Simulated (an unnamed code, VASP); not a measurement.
## Cross-check of Ga35N36 (V_Ga) between VASP and the unnamed code

Aim: how closely do two programs agree when they are given the same cell, functional and k mesh? Of the first pair: The structure shown is the start of the unnamed-code relaxation below; VASP solves that cell, so the two are compared at the walk's first step.

Main program and level: unnamed code; plane waves, with VASP 6.6.1 beside it; r2SCAN.

## 1. The structure

The cell holds 71 atoms: 35 Ga and 36 N. Its edges and angles: a = 9.550 Å, b = 9.550 Å, c = 10.368 Å, α = 90.0°, β = 90.0°, γ = 120.0°. It derives from GaN (GaN (P6_3mc)). Nearest the centre at fractional (0.444, 0.556, 0.500): N40 at 1.90 Å, N52 at 1.90 Å, N55 at 1.91 Å, N56 at 1.96 Å, Ga7 at 3.14 Å, Ga17 at 3.14 Å, Ga21 at 3.14 Å, Ga6 at 3.15 Å. The cell carries charge +1.

As a file:

```
Ga N
1.0
     9.54982    0.00000    0.00000
    -4.77491    8.27038    0.00000
     0.00000    0.00000   10.36766
Ga N
35 36
Direct
  0.21654 0.10701 0.25068
  0.11372 0.21885 0.50021
  0.22234 0.11064 0.75436
  0.10718 0.21897 0.00302
  0.22564 0.44750 0.24576
  0.11453 0.55451 0.50262
  0.22317 0.44278 0.74520
  0.11463 0.55995 0.99656
  0.22350 0.78291 0.25184
  0.11008 0.89222 0.50272
  0.22270 0.78279 0.75157
  0.10959 0.89041 0.99531
  0.55836 0.10894 0.24683
  0.43860 0.21813 0.49896
  0.55860 0.11571 0.74655
  0.44396 0.21692 0.99839
  0.55109 0.44520 0.25136
  0.55601 0.43976 0.74800
  0.44614 0.56055 0.00225
  0.55705 0.78110 0.25358
  0.44540 0.88472 0.50175
  0.55307 0.77880 0.75340
  0.44514 0.89343 0.99666
  0.88627 0.11450 0.24904
  0.77942 0.21849 0.49751
  0.88595 0.11197 0.74597
  0.78295 0.22744 0.99994
  0.89254 0.44956 0.24721
  0.77468 0.55040 0.49712
  0.88960 0.44158 0.75330
  0.77386 0.55064 0.99704
  0.89345 0.77663 0.24953
  0.77682 0.89101 0.50368
  0.88404 0.77602 0.74674
  0.78146 0.89149 0.99579
  0.22808 0.11269 0.43780
  0.11681 0.22671 0.18828
  0.21864 0.11245 0.94062
  0.10527 0.21934 0.68685
  0.22787 0.44883 0.43896
  0.11368 0.55282 0.18567
  0.22287 0.44992 0.93849
  0.11214 0.55874 0.69206
  0.22305 0.78328 0.43722
  0.10753 0.89089 0.18963
  0.22803 0.77941 0.93724
  0.10743 0.88460 0.68482
  0.56093 0.11136 0.43800
  0.44177 0.22176 0.19223
  0.55671 0.11257 0.93329
  0.44969 0.22732 0.68694
  0.55210 0.44702 0.43771
  0.44596 0.55935 0.19175
  0.55367 0.44617 0.93406
  0.44079 0.55403 0.68415
  0.55938 0.78158 0.44128
  0.43968 0.88775 0.19069
  0.55983 0.78352 0.93705
  0.44672 0.88569 0.69003
  0.89433 0.11596 0.43858
  0.77534 0.21934 0.19214
  0.88651 0.10785 0.93396
  0.77679 0.21680 0.68656
  0.88389 0.44315 0.44050
  0.78102 0.56140 0.18905
  0.88596 0.44206 0.93377
  0.78189 0.55560 0.68492
  0.88966 0.78328 0.43896
  0.78040 0.88980 0.18365
  0.88895 0.77264 0.93714
  0.77816 0.89222 0.68415
```

## 2. The unnamed code: relaxation, r2SCAN

The unnamed code runs on its PAW soft_1 files.

The two programs are compared at the cell with which this relaxation starts, whose forces are those of its first step.

The input, input.yaml:

```yaml
crystal:
  lattice:
    - [3.18327261, 0.0, 0.0]
    - [-1.5916363, 2.75679494, 0.0]
    - [0.0, 0.0, 5.18383173]
  atoms:
    - { symbol: Ga, position: [0.666667, 0.333333, 0.499106] }
    - { symbol: Ga, position: [0.333333, 0.666667, 0.999106] }
    - { symbol: "N", position: [0.666667, 0.333333, 0.875894] }
    - { symbol: "N", position: [0.333333, 0.666667, 0.375894] }
  supercell: [3, 3, 2]
  defects: [{ vacancy: 33 }]
total_charge: 1
basis:
  ecutwfc: 500
  xc_grid: 2
hamiltonian:
  xc: r2scan
  pseudopotentials: { kind: paw, paw: { folder: soft_1 } }
kpoints:
  mp_grid: { grid: [1, 1, 1], shift: [0.25, 0.25, 0.25] }
scf:
  occupations: { method: fixed }
  max_iter: 80
output:
  forces: true
  charged_corrections:
    epsilon: [5.83, 5.83, 6.02]
    static_epsilon: [10.1, 10.1, 11.19]
    defect_position: [0.444444, 0.555556, 0.499553]
relax:
  f_tol: 0.02
  max_steps: 60
  random_displacement: { amplitude: 0.05, seed: 3556 }
checkpoint:
  write: "../qp1.relax.run"
  compress: false
  write_wavefunctions: true
  write_every: 100000
```

Command:

```sh
dft run input.yaml --threads 32 --pin off --max-ram 84787MiB --backend cuda --events-out ev --progress --plain --runs-dir out --max-vram 78GiB
```

Numbers of over 12 decimals in the logs are rounded to 6 here.

Log:

```text
Engine: dft, aarch64-unknown-linux-gnu
Pseudopotentials: kind: paw
Pseudopotential: Ga, paw, valence charge 13, recommended cutoff 500 eV (meta_gga), soft_1/Ga.paw
Pseudopotential: N, paw, valence charge 5, recommended cutoff 500 eV (meta_gga), soft_1/N.paw
Functional definition: r2SCAN
  parameter k0 = 0.174
  parameter k1 = 0.065
  parameter a1 = 4.9479
  exchange = r2scan_x(k0 = k0, k1 = k1, a1 = a1)
  correlation = r2scan_c
[...]
Crystal: 71 atoms, lattice volume = 818.845 Å³
Basis set: ecut = 500 eV, 20899 PW (Γ), exchange–correlation on 144×144×160 points (8 copies of the dense FFT grid, shifted against one another)
Bands: 388, of which v1, the nominal top of the filled ones, is band 317 counted from 1 (316 counted from 0)
Symmetry: 1 space group operations
k-points: 1
Non-local potential: Ga, projectors of the file, l = 0: 2, l = 1: 2, l = 2: 3, l = 3: 1
Non-local potential: N, projectors of the file, l = 0: 2, l = 1: 2, l = 2: 1
PAW form: soft (Blöchl's): semilocal exchange-correlation on the pseudo side does not see the compensation charge
PAW frozen core: Ga, regenerated for the run's functional (the file was generated under x = pbe(κ = 0.804, μ = 0.219515), c = pbe(β = 0.066725))
PAW frozen core: N, regenerated for the run's functional (the file was generated under x = pbe(κ = 0.804, μ = 0.219515), c = pbe(β = 0.066725))
PAW one-centre angular grid: Ga, 590 points (default); XC on 160 Gauss nodes
PAW one-centre angular grid: N, 302 points (default); XC on 160 Gauss nodes
Initial density: superposition of atomic densities (chi_scale 0.1, normalization cell, long waves kept (reshape's long-wave potential 0.27 eV rms))
Initial wavefunctions: pseudopotential atomic-orbital guess
[...]
Functional: x = r2scan, c = r2scan; τ floored in thin density (d = 2e-4 eV/Å³)
SCF iter   1: F=—  HF=-146579.110117 eV  |Δ(HF+E_count)|=         —  Δρ=1.21e-1  dr2=9.71e1  dr2_τ=9.68e0  Hψ=1017
preconditioner: auto → Resta (q_TF=auto, 2.614 Å⁻¹)  ε∞=4.4  [insulator: Δε(μ)=0.365 eV  Ē_g=17.840 eV  n_scr=236 (ndim 8)  ℏωp=32.7 eV  f_vac=0.000  ε∞_Penn≈4.4]
SCF iter   2: F=—  HF=-146560.535916 eV  |Δ(HF+E_count)|=    1.86e1  Δρ=6.46e-2  dr2=3.37e1  dr2_τ=2.99e0  Hψ=744
[...]
SCF iter  14: F=-146559.663047 eV  HF=-146559.663048 eV  |Δ(HF+E_count)|=   1.31e-6  Δρ=2.19e-5  dr2=3.91e-6  dr2_τ=3.21e-7  Hψ=1121
SCF 1 converged in 14 iterations: F = -146559.663047 eV  dr2 = 3.91e-6
  greatest PAW one-centre occupation: 0.994 electrons in one spin orbital (limit 2), on the Ga atom at site 25 (counted from 0), in its partial waves of l = 2
relax step   1: F+E_penalty+E_count = -146559.66304702 eV  Δ(F+E_penalty+E_count) = +0.000e0 eV  max|allowed force component| = 1.578e0 eV/Å  Δτ_max = 0.0000 Å  (14 SCF iters, dr2 threshold 1.00e-5 eV, accepted)
[...]
relax step   2: F+E_penalty+E_count = -146561.28640356 eV  Δ(F+E_penalty+E_count) = -1.623e0 eV  max|allowed force component| = 9.784e-1 eV/Å  Δτ_max = 0.1615 Å  (11 SCF iters, dr2 threshold 1.00e-4 eV, accepted)
[...]
relax step   3: F+E_penalty+E_count = -146561.85813147 eV  Δ(F+E_penalty+E_count) = -5.717e-1 eV  max|allowed force component| = 1.205e-1 eV/Å  Δτ_max = 0.0964 Å  (10 SCF iters, dr2 threshold 5.98e-5 eV, accepted)
[...]
relax step   4: F+E_penalty+E_count = -146561.85486584 eV  Δ(F+E_penalty+E_count) = +3.266e-3 eV  max|allowed force component| = 1.617e-1 eV/Å  Δτ_max = 0.0429 Å  (12 SCF iters, dr2 threshold 9.08e-7 eV, rejected (line search))
[...]
relax step   5: F+E_penalty+E_count = -146561.86846144 eV  Δ(F+E_penalty+E_count) = -1.033e-2 eV  max|allowed force component| = 1.966e-2 eV/Å  Δτ_max = 0.0206 Å  (14 SCF iters, accepted)
[...]
NSCF: frozen V_eff on 1 k-points
the band table was solved once a step of the walk had ended and its energy, with any forces and stress, was formed, with the checks that follow a solve (1868 applications of the Hamiltonian). They found nothing against the state; the energy, forces and stress were not computed again (output.eigenvalues in the input reference)
[...]
iter 1 solved again at ethr=3.73e-12 eV; its pass at ethr=3.10e-3 eV (dr2=2.36e-8 eV) is discarded
SCF iter   1: F=—  HF=-146561.868461 eV  |Δ(HF+E_count)|=         —  Δρ=1.42e-6  dr2=2.29e-8  dr2_τ=5.77e-10  Hψ=1397
[...]
SCF iter   2: F=—  HF=-146561.868461 eV  |Δ(HF+E_count)|=   7.07e-9  Δρ=3.05e-6  dr2=1.39e-7  dr2_τ=7.61e-9  Hψ=993  recentre
SCF iter   3: F=-146561.868461 eV  HF=-146561.868461 eV  |Δ(HF+E_count)|=   6.29e-9  Δρ=7.58e-7  dr2=6.44e-9  dr2_τ=3.68e-10  Hψ=1001
SCF 6 converged in 3 iterations: F = -146561.868461 eV  dr2 = 6.44e-9
[...]
NSCF: frozen V_eff on 1 k-points
the band table was solved once a step of the walk had ended and its energy, with any forces and stress, was formed, with the checks that follow a solve (1435 applications of the Hamiltonian). They found nothing against the state; the energy, forces and stress were not computed again (output.eigenvalues in the input reference)
SCF converged after 3 iterations
Free energy (F): -146561.868461 eV
Harris-Foulkes:  -146561.868461 eV  (|F-HF|=3.23e-9)
Internal energy: -146561.868461 eV  (E = F + TS)
E sigma→0 (E₀):  -146561.868461 eV
Fermi energy:    8.753823 eV
--- Per-component energies (eV) ---
  E_band       = -742.956534
  E_kinetic    = 8515.960341
  E_local      = -51735.378856  (includes V_loc(G=0)·N_el)
  E_nonlocal   = -1818.991273
  E_hartree    = 32412.459086
  E_xc         = -4097.811566
  E_vxc        = -4962.641199  (∫ρ·V_xc dr)
  E_paw        = -75074.722060  (= ΣΔE_a)
  E_vpaw       = -15838.765001  (= ΣTr[D̂ρ^β])
  E_aug_tail   = 0.000837  (compensation charges beyond the density's cutoff)
  E_vtau       = 271.940087  (kinetic-family band-sum trace: ∫τ·v_τ [+ j·A + Jᵃ·Aᵃ] dr)
  E_ewald      = -54739.463351
  E_core_change = -23.921620  (= ΣΔE_core)
  E_smearing   = -0.000000  (= −TS)
  E_closure    = -0.000000  (closes the sum)
  E_deformation_potential = 17.724639  (in the stress; not in F)
  Σ components = -146561.868461   (vs F -146561.868461, Δ=0.00e0)
--- Forces (eV/Å), atoms counted from 1 ---
  atom   1  Ga     0.00033160     0.00074807     0.00195938
  atom   2  Ga    -0.00493380     0.00134001    -0.00025082
  atom   3  N      0.00113327     0.00494366    -0.00134171
  atom   4  N     -0.00015981    -0.00184281    -0.00412082
  atom   5  Ga    -0.00096459    -0.00165984     0.00345971
  atom   6  Ga    -0.00119389    -0.00328327    -0.00076427
  [... 65 more lines of this table ...]
  max |Σ_I F_I| component: 2.83e-3 eV/Å
--- Charged-cell corrections in eV (Makov–Payne, q = +1.000 e, ε = [10.100, 10.100, 11.190]) ---
  F (periodic)     = -146561.868461  (uncorrected; the corrections below are reported, never added to it)
  E_corr1          = +0.209877  (monopole, q²α_M/2ε̄L, of the cell on which ε is isotropic)
  F Makov-Payne    = -146561.658584  (F + E_corr1; no measured alignment; for a localised charge, not one spread in a band: unchecked)
  no potential alignment in this run, which stands beside a crystal: run the host's input off dft write-host-input, and read the two finished runs by dft place-levels (neither reads a slab, a wire or a sheet, whose cell leaves a vacuum)
--- Band table (eV) ---
  k-point 0: bands = ["-7.4792", "-7.2903", "-7.2501", "-7.1842", "-7.0464", "-7.0074", "-6.8791", "-6.8755", "-6.8316", "-6.7831", "-6.7699", "-6.7520", "-6.7449", "-6.7335", "-6.7136", "-6.7020", "-
--- Relaxed structure (5 steps of the walk, 4 accepted, 0 SCFs on fresh bases) ---
  F+E_penalty+E_count = -146561.86846144 eV   max|allowed force component| = 1.966e-2 eV/Å
  atoms:
    - { symbol: Ga, position: [0.222599, 0.111344, 0.248341] }
    - { symbol: Ga, position: [0.112803, 0.222411, 0.501137] }
    - { symbol: N, position: [0.222135, 0.111394, 0.437271] }
    - { symbol: N, position: [0.111374, 0.221524, 0.186427] }
    - { symbol: Ga, position: [0.222135, 0.111162, 0.750152] }
    - { symbol: Ga, position: [0.110729, 0.221863, 0.998757] }
  [... 65 more lines of this table ...]
```

Elapsed: 6.7 s, on 1 × NVIDIA GB200 (shared by up to 2 runs) with 32 threads of Arm Neoverse V2, shared host; peak memory 1.7 GiB.

## 3. VASP: single point, r2SCAN, start cell, pair 1

The same cell, functional and mesh now go to VASP, with its own data sets.

Lines of VASP's logs that name or quote its potential files are left out.

The input, INCAR:

```
SYSTEM = Ga35N36
PREC = Accurate
ENCUT = 580
EDIFF = 1E-06
NELM = 120
ISMEAR = 0
SIGMA = 0.01
LREAL = Auto
ALGO = Normal
METAGGA = R2SCAN
LASPH = .TRUE.
NELECT = 634
NBANDS = 368
LORBIT = 11
LWAVE = .FALSE.
LCHARG = .FALSE.
ISIF = 2
ISYM = 0
GGA_COMPAT = .FALSE.
EFERMI = MIDGAP
LMIXTAU = .TRUE.
NCORE = 2
```

The input, POSCAR:

```
Ga35N36
1.0
    9.5498178172      0.0000000000      0.0000000000
   -4.7749089086      8.2703848312      0.0000000000
    0.0000000000      0.0000000000     10.3676634614
Ga N
35 36
Direct
    0.2165439203      0.1070083216      0.2506832913
    0.1137198644      0.2188531776      0.5002091377
    0.2223367542      0.1106357224      0.7543647640
    0.1071833366      0.2189740909      0.0030225266
    0.2256350213      0.4475003371      0.2457641502
    0.1145287120      0.5545086587      0.5026204814
    0.2231724968      0.4427847162      0.7452016579
    0.1146314116      0.5599497598      0.9965601255
    0.2234956764      0.7829139916      0.2518407363
    0.1100824808      0.8922196670      0.5027169352
    0.2227022215      0.7827930782      0.7515676053
    0.1095944868      0.8904059666      0.9953062267
    0.5583554257      0.1089429354      0.2468251414
    0.4385989310      0.2181276974      0.4989552390
    0.5585995785      0.1157140834      0.7465520104
    0.4439630644      0.2169185638      0.9983927467
    0.5510894335      0.4452029833      0.2513584676
    0.5560130079      0.4397618822      0.7479988166
    0.4461442019      0.5605543266      0.0022508966
    0.5570454684      0.7811002912      0.2535769038
    0.4453982266      0.8847230388      0.5017523977
    0.5530695124      0.7788029374      0.7534002265
    0.4451436897      0.8934288006      0.9966565792
    0.8862735255      0.1145049498      0.2490435776
    0.7794150715      0.2184904375      0.4975084328
    0.8859463616      0.1119657693      0.7459732879
    0.7829464393      0.2274380260      0.9999360067
    0.8925393619      0.4495558642      0.2472109564
    0.7746847706      0.5503976046      0.4971226178
    0.8895963615      0.4415755826      0.7533037727
    0.7738632576      0.5506394313      0.9970423942
    0.8934537750      0.7766264970      0.2495258464
    0.7768204876      0.8910105334      0.5036814726
    0.8840413701      0.7760219302      0.7467449179
    0.7814603040      0.8914941868      0.9957884955
    0.2280766495      0.1126912494      0.4378035627
    0.1168118362      0.2267125458      0.1882777163
    0.2186361866      0.1124494227      0.9406169516
    0.1052704258      0.2193368310      0.6868471403
    0.2278707553      0.4488303840      0.4389610076
    0.1136823185      0.5528158717      0.1856734651
    0.2228650213      0.4499186043      0.9384949691
    0.1121419921      0.5587406263      0.6920556427
    0.2230487622      0.7832767316      0.4372248402
    0.1075326046      0.8908896201      0.1896280688
    0.2280252751      0.7794075042      0.9372410704
    0.1074255644      0.8846021255      0.6848216116
    0.5609258418      0.1113612025      0.4379964702
    0.4417739139      0.2217550982      0.1922323200
    0.5567135628      0.1125703361      0.9332864667
    0.4496859090      0.2273171126      0.6869435940
    0.5521009977      0.4470166837      0.4377071089
    0.4459584912      0.5593451930      0.1917500512
    0.5536673677      0.4461702902      0.9340580967
    0.4407852604      0.5540250053      0.6841464353
    0.5593815759      0.7815839446      0.4412758976
    0.4396843748      0.8877458728      0.1906890600
    0.5598253126      0.7835185584      0.9370481629
    0.4467195923      0.8856903457      0.6900301140
    0.8943289884      0.1159559101      0.4385751927
    0.7753355645      0.2193368310      0.1921358662
    0.8865086855      0.1078547151      0.9339616430
    0.7767885393      0.2167976505      0.6865577790
    0.8838900279      0.4431474562      0.4405042676
    0.7810240407      0.5614007201      0.1890493463
    0.8859637687      0.4420592360      0.9337687355
    0.7818918256      0.5555968790      0.6849180653
    0.8896583376      0.7832767316      0.4389610076
    0.7804044824      0.8898013998      0.1836479364
    0.8889455676      0.7726363562      0.9371446166
    0.7781580527      0.8922196670      0.6841464353
```

The input, KPOINTS:

```
Points of the shifted mesh
1
Reciprocal
 0.2500000000  0.2500000000  0.2500000000 1
```

The projector-augmented-wave data sets are Ga_d and N (PBE family, release 64).

Command:

```sh
mpirun -np 8 vasp_std
```

Log:

```text
[banner, memory and clock lines left out]
running    8 mpi-ranks, on    1 nodes
[...]
|                                                                             |
|               ----> ADVICE to this user running VASP <----                  |
|                                                                             |
|     You enforced a specific xc type in the INCAR file but a different       |
|     [... a line on the potential file left out ...]
|     I HOPE YOU KNOW WHAT YOU ARE DOING!                                     |
|                                                                             |

 LDA part: xc-table for (None), standard interpolation
 POSCAR, INCAR and KPOINTS ok, starting setup
[...]
entering main loop
       N       E                     dE             d eps       ncg     rms          rms(c)
DAV:   1     0.129798988011E+05    0.12980E+05   -0.24100E+05   736   0.351E+03
DAV:   2     0.262399225067E+04   -0.10356E+05   -0.98980E+04   736   0.103E+03
DAV:   3    -0.405168343714E+03   -0.30292E+04   -0.28584E+04   864   0.357E+02
DAV:   4    -0.872575112432E+03   -0.46741E+03   -0.45187E+03   784   0.138E+02
DAV:   5    -0.941982147606E+03   -0.69407E+02   -0.68542E+02  1264   0.508E+01BRMIX: very serious problems
 the old and the new charge density differ
 old charge density:   635.00000 new  634.00001
    0.419E+01
DAV:   6    -0.829244557059E+03    0.11274E+03   -0.24565E+02  1184   0.582E+01    0.171E+01
DAV:   7    -0.786939559724E+03    0.42305E+02   -0.82681E+01   880   0.320E+01    0.138E+01
DAV:   8    -0.780735067997E+03    0.62045E+01   -0.16363E+01   912   0.195E+01    0.965E+00
DAV:   9    -0.774202180095E+03    0.65329E+01   -0.14399E+01   928   0.129E+01    0.107E+01
[...]
DAV:  26    -0.773018132190E+03    0.11905E-05   -0.91827E-06   696   0.216E-02    0.622E-03
DAV:  27    -0.773018130114E+03    0.20757E-05   -0.96910E-06   680   0.107E-02    0.447E-03
DAV:  28    -0.773018129230E+03    0.88442E-06   -0.30293E-06   464   0.786E-03
   1 F= -.77301813E+03 E0= -.77301813E+03  d E =-.180463E-33
```

OUTCAR, selected parts (step 3):

```text
 POSITION                                       TOTAL-FORCE (eV/Angst)
 -----------------------------------------------------------------------------------
      1.55700      0.88500      2.59900         0.420849      0.658787      0.019223
      0.04100      1.81000      5.18600         0.284316      1.328018     -0.126703
      1.59500      0.91500      7.82100        -0.311840      0.064066     -0.975854
     -0.02200      1.81100      0.03134        -0.212255      0.762656     -0.563833
      0.01800      3.70100      2.54800         0.334266     -0.038195      1.311905
     -1.55400      4.58600      5.21100         0.021684      0.806731      0.067219
      0.01700      3.66200      7.72600        -0.463199      0.066434     -0.059122
     -1.57900      4.63100     10.33200        -0.485934     -0.254245      0.154725
     -1.60400      6.47500      2.61100        -0.380094     -0.686335     -0.148778
     -3.20900      7.37900      5.21200         0.222583     -0.478779     -0.828406
     -1.61100      6.47400      7.79200         0.466783     -0.509764     -0.647422
     -3.20500      7.36400     10.31900         0.346001     -0.513467      0.789657
      4.81200      0.90100      2.55900        -1.113875      0.189546      0.673286
      3.14700      1.80400      5.17300         0.798021      1.265089      0.143289
[...]
-----------------------------------------------------------------------------------
    total drift:                                0.010588     -0.020601      0.036377

  FREE ENERGIE OF THE ION-ELECTRON SYSTEM (eV)
  ---------------------------------------------------
  free  energy   TOTEN  =      -773.0181292297 eV

  energy  without entropy=     -773.0181292297  energy(sigma->0) =     -773.01812923

[... 1 further part left out ...]
```

The run ends at a pressure of -1.27 GPa, with forces up to 1.9 eV/Å.

## 4. Comparison

Known differences besides the potentials themselves: VASP keeps PBE cores, the unnamed code makes them for the functional; fixed occupations in the unnamed code, narrow Gaussian smearing in VASP; the cutoff is 500 eV in the unnamed code and 580 eV in VASP (PREC = Accurate, projectors in real space). Total energies have different zeros and are not compared.

Forces on 9 of the 71 atoms, those with the largest forces and the largest differences (eV/Å; atoms numbered as in POSCAR):

| atom | unnamed code x, y, z | VASP x, y, z |
| --- | --- | --- |
| Ga18 | -0.231, 1.425, -0.944 | -0.224, 1.466, -0.954 |
| Ga22 | 0.840, -0.536, -1.411 | 0.858, -0.552, -1.415 |
| Ga29 | -1.146, 1.435, 0.527 | -1.168, 1.458, 0.522 |
| Ga30 | -0.127, 0.154, -1.578 | -0.124, 0.156, -1.605 |
| N40 | -1.111, -1.332, -0.348 | -1.060, -1.314, -0.345 |
| N52 | 1.272, -1.052, -0.013 | 1.217, -1.035, 0.012 |
| N55 | 0.740, 0.323, 1.375 | 0.758, 0.331, 1.317 |
| N56 | -0.018, 1.041, -0.635 | -0.008, 0.968, -0.631 |
| N61 | 0.053, 1.147, -1.132 | 0.049, 1.175, -1.157 |

The forces differ by 17 meV/Å r.m.s., which is 2.6 % of the r.m.s. force of 0.653 eV/Å (both taken over all components). The cell carries a charge of +1 e against a uniform background, so its pressure also hangs on how the neutralising background is counted, and in a defect's cell a gap may be the spacing between its levels.

(Continued in part 2 of 2.)

[Lines on the potential files, build, host, timing and source positions are cut from VASP's logs without a mark.]

[Logs are printed without paths, hosts, clocks, repeated set-up lines and the standing remarks that a program may print on its own settings, such as how far it seeks lower states.]

[Hosts, paths, dates, database ids (printed as entryN), source tags and the programs' standing remarks are cut or masked in the printed files.]

[VASP runs that did not converge can be left out without a line of their own.]
